Single grains of tantalum, at most 4 µm across and picked from a 99.9 % pure powder, were squeezed in diamond anvil cells filled with helium. Their lattice was measured at 300 K by synchrotron x-ray diffraction, and the pressure was read from the luminescence of a small ruby ball beside the crystal. The work is "Refinement of the equation of state of tantalum" (2004, arXiv:cond-mat/0403080). Three of its points, all for the body-centred cubic phase, are used here.

```
quantity, as the paper describes it       measured  unit  conditions                  method                          source
cell volume: volume per atom at 10.6 GPa  17.140    Å³    room temperature, 10.6 GPa  single-crystal XRD, ruby scale  this paper
cell volume: volume per atom at 20.8 GPa  16.449    Å³    room temperature, 20.8 GPa  single-crystal XRD, ruby scale  this paper
cell volume: volume per atom at 50.2 GPa  14.919    Å³    room temperature, 50.2 GPa  single-crystal XRD, ruby scale  this paper
```

Each volume is stated to be good to better than 0.3 %, about 0.05 Å³. Two points at 52.5 GPa, 14.814 and 14.763 Å³, agree within that, though a few neighbours scatter more, such as 15.880 Å³ at 31.3 GPa and 15.717 Å³ at 32.0 GPa. The stated pressure error grows from 0.05 GPa at 1 GPa to 1 GPa at 100 GPa, provided the ruby scale is right.

The same volumes were computed with VASP by relaxing the cell under the nominal pressure with four density functionals. LDA is the simplest and usually binds solids too tightly. PBE corrects this and often overshoots in heavy metals, while PBEsol is a variant tuned for the lattices of solids. The meta-GGA r2SCAN, usually a few times dearer per step, should improve on PBE.

```
quantity                     unit  measured  PBEsol: value, miss    PBE: value, miss       r2SCAN: value, miss    LDA: value, miss
Volume per atom at 10.6 GPa  Å³    17.140    16.87, −0.27 (−1.6 %)  17.43, +0.29 (+1.7 %)  17.28, +0.14 (+0.8 %)  16.50, −0.64 (−3.7 %)
Volume per atom at 20.8 GPa  Å³    16.449    16.22, −0.23 (−1.4 %)  16.72, +0.27 (+1.6 %)  16.59, +0.14 (+0.9 %)  15.90, −0.55 (−3.4 %)
Volume per atom at 50.2 GPa  Å³    14.919    14.82, −0.10 (−0.6 %)  15.22, +0.30 (+2.0 %)  15.12, +0.20 (+1.3 %)  14.59, −0.33 (−2.2 %)
```

The largest disagreement is LDA at 10.6 GPa, 0.64 Å³ too small. Its cell of 16.50 Å³ is one that the real crystal reaches only near 20 GPa, since 16.473 Å³ was measured at 20.6 GPa. The run that gave this number is the first place to look for a fault.

Input:

```
=== INCAR ===
PREC = Accurate
ENCUT = 600
EDIFF = 1E-7
ISMEAR = 1
SIGMA = 0.1
LREAL = False
LASPH = True
NELM = 80
ALGO = Normal
ISIF = 3
LWAVE = False
LCHARG = False
GGA = CA
IBRION = 2
NSW = 90
EDIFFG = -0.005
PSTRESS = 106.0
=== KPOINTS ===
regular mesh
0
Gamma
  16 16 16
=== POSCAR ===
Ta
1.0
   -1.6037416256      1.6037416256      1.6037416256
    1.6037416256     -1.6037416256      1.6037416256
    1.6037416256      1.6037416256     -1.6037416256
  Ta
     1
Direct
     0.0000000000000000    0.0000000000000000    0.0000000000000000
=== PAW datasets ===
Ta_pv (LDA set)
[the cell comes from an earlier relaxation]
```

Run as:

```
mpirun -np 1 vasp_std > vasp.out
```

What it prints ([...] marks what is left out):

```
--- OSZICAR ---
N       E                     dE             d eps       ncg     rms          rms(c)
[...]
DAV:  10    -0.127991330330E+02   -0.21018E-06   -0.31455E-06  3288   0.237E-02    0.354E-03
DAV:  11    -0.127991330066E+02    0.26416E-07   -0.86033E-08  1728   0.382E-03
   1 F= -.11707546E+02 E0= -.11707559E+02  d E =-.117075E+02
--- OUTCAR ---
The static configuration has the point symmetry O_h .
 Subroutine INISYM returns: Found 48 space group operations
 Found    145 irreducible k-points:
   k-points           NKPTS =    145   k-points in BZ     NKDIM =    145   number of bands    NBANDS=      9
[...]
  in kB      105.9481851    105.9481851    105.9481851      0.0000000      0.0000000     -0.0000000
  external PRESSURE =      -0.0518149 kB  Pullay stress =     106.0000000 kB
[...]
 VOLUME and BASIS-vectors are now :
  energy-cutoff  :      600.00
  volume of cell :       16.50
      direct lattice vectors                 reciprocal lattice vectors
    -1.603741626  1.603741626  1.603741626     0.000000000  0.311770919  0.311770919
     1.603741626 -1.603741626  1.603741626     0.311770919  0.000000000  0.311770919
     1.603741626  1.603741626 -1.603741626     0.311770919  0.311770919  0.000000000
[...]
 POSITION                                       TOTAL-FORCE (eV/Angst)
      0.00000      0.00000      0.00000         0.000000     -0.000000      0.000000
[...]
  FREE ENERGIE OF THE ION-ELECTRON SYSTEM (eV)
  free  energy   TOTEN  =       -12.7991330066 eV
  energy  without entropy=      -12.7991728094  energy(sigma->0) =      -12.79914627
[...]
  enthalpy is  TOTEN    =       -11.7075456947 eV   P V=        1.0915873119
[...]
 reached required accuracy - stopping structural energy minimisation
[...]
```

Time: 6.7 s of wall time (5.9 s of CPU time) on 1 MPI rank of Intel Xeon 6975P-C (Granite Rapids), shared host; peak memory 0.15 GiB.

`PSTRESS = 106.0` is the target in kilobar, `ISIF = 3` frees the cell, and `GGA = CA` selects LDA. The volume stands in the line `volume of cell`, for one atom. This run restarts from a relaxed cell with a fresh plane-wave basis and stops after one step, with a residual pressure of −0.05 kB, far too little to matter. The energy with and without the smearing correction differs by about 0.01 meV. The other levels use the same cutoff, mesh and smearing, and an error in these would push all four volumes much the same way, whereas the misses have both signs. One setting does differ: the `Ta_pv` dataset is the LDA-made one here and the PBE-made one at the other three levels. The effect of its frozen core was not tested, though it is probably small beside the LDA miss. The first relaxation of a cell took from about 20 s to 4.4 min of CPU time on one MPI rank, and the restart after it took less.

The model leaves out two things. Spin-orbit coupling is absent, which for a 5d metal probably changes the volume by a few tenths of a per cent, again nearly alike at all levels. The nuclei are static, so the pressure of zero-point and thermal motion is missing. For a stiff metal this should make the real crystal larger than the computed one by roughly half a per cent in volume, and by less at 50 GPa. That would trim the misses of LDA and PBEsol and enlarge those of PBE and r2SCAN. It cannot rescue LDA at 10.6 GPa, but it is large enough to forbid a ranking of PBEsol and r2SCAN at the two lower pressures.

Could the experiment be at fault instead? Uneven stress makes the measured volume too large, which would exaggerate the LDA miss. The authors found no deterioration of the diffraction spots and judged such stress negligible, apart from one run after a helium leak above 70 GPa. Hydrogen in the metal would also swell it. They suspect this in an earlier x-ray study that gave 18.186 Å³ at ambient pressure, but their own 18.033 Å³ agrees with the literature value of 18.065 Å³ that they cite.

The ruby scale is the more serious suspect, and the paper itself doubts it. Reconciling the x-ray data with shock-wave and ultrasonic results requires ruby to read about 10 % too low at 150 GPa. The true pressures would then be higher than the nominal ones, and cells computed at them smaller still. The correction therefore works against LDA, and at 10.6 GPa it is negligible anyway.

The most likely main cause is therefore the functional, though this is argued by elimination and not shown directly. Offsets of this kind exist before any pressure is applied: against a database cell whose volume agrees with the measured ambient one to about 0.1 %, PBEsol is off by −1.7 % and PBE by +1.7 %. The earlier calculations cited in the paper show the same pattern at ambient pressure, LDA too small and GGA too large.

A second, smaller disagreement concerns stiffness. Between 10.6 and 50.2 GPa the measured volume shrinks by 13.0 %. The computed one shrinks less at every level, by roughly 0.3 percentage points with PBE, 0.5 with r2SCAN, 0.8 with PBEsol and 1.4 with LDA. This is why PBEsol comes within 0.6 % at 50.2 GPa: its cell starts too small and yields too little, so the two errors meet there.

Here the pressure scale does count. The paper's fit on a revised ruby scale, with a pressure derivative of the bulk modulus of 3.55 instead of 3.25, puts the third point roughly 1.4 GPa higher, which would lower the computed volumes there by about 0.4 %. The ultrasonic and shock-wave curves, with derivatives of 3.83 and 3.70, would imply 0.6 to 0.8 %. Since the measured shrinkage is itself uncertain by about 0.4 percentage points, the revised scale is enough to bring PBE and r2SCAN into line with it. PBEsol is left roughly half a point short, at the edge of that error; the missing thermal motion, which swells the crystal more at low pressure, could cover part of this. LDA stays too stiff by about one point, as expected of a functional that overbinds.

The largest open doubt is thus the true pressure of the third point. On the scale as used, the PBE miss grows from +1.7 to +2.0 % and that of r2SCAN from +0.8 to +1.3 %; on the revised scale both would stay nearly flat. The authors hold that calculations remain too stiff above 80 GPa even after the revision, a range these three points do not reach. Relaxations at 79.9 and 100.9 GPa, where 13.795 and 13.145 Å³ were measured, would show whether these functionals do the same. They could not say how much of the excess belongs to the functional and how much to the ruby, because both errors make the calculation look too stiff.
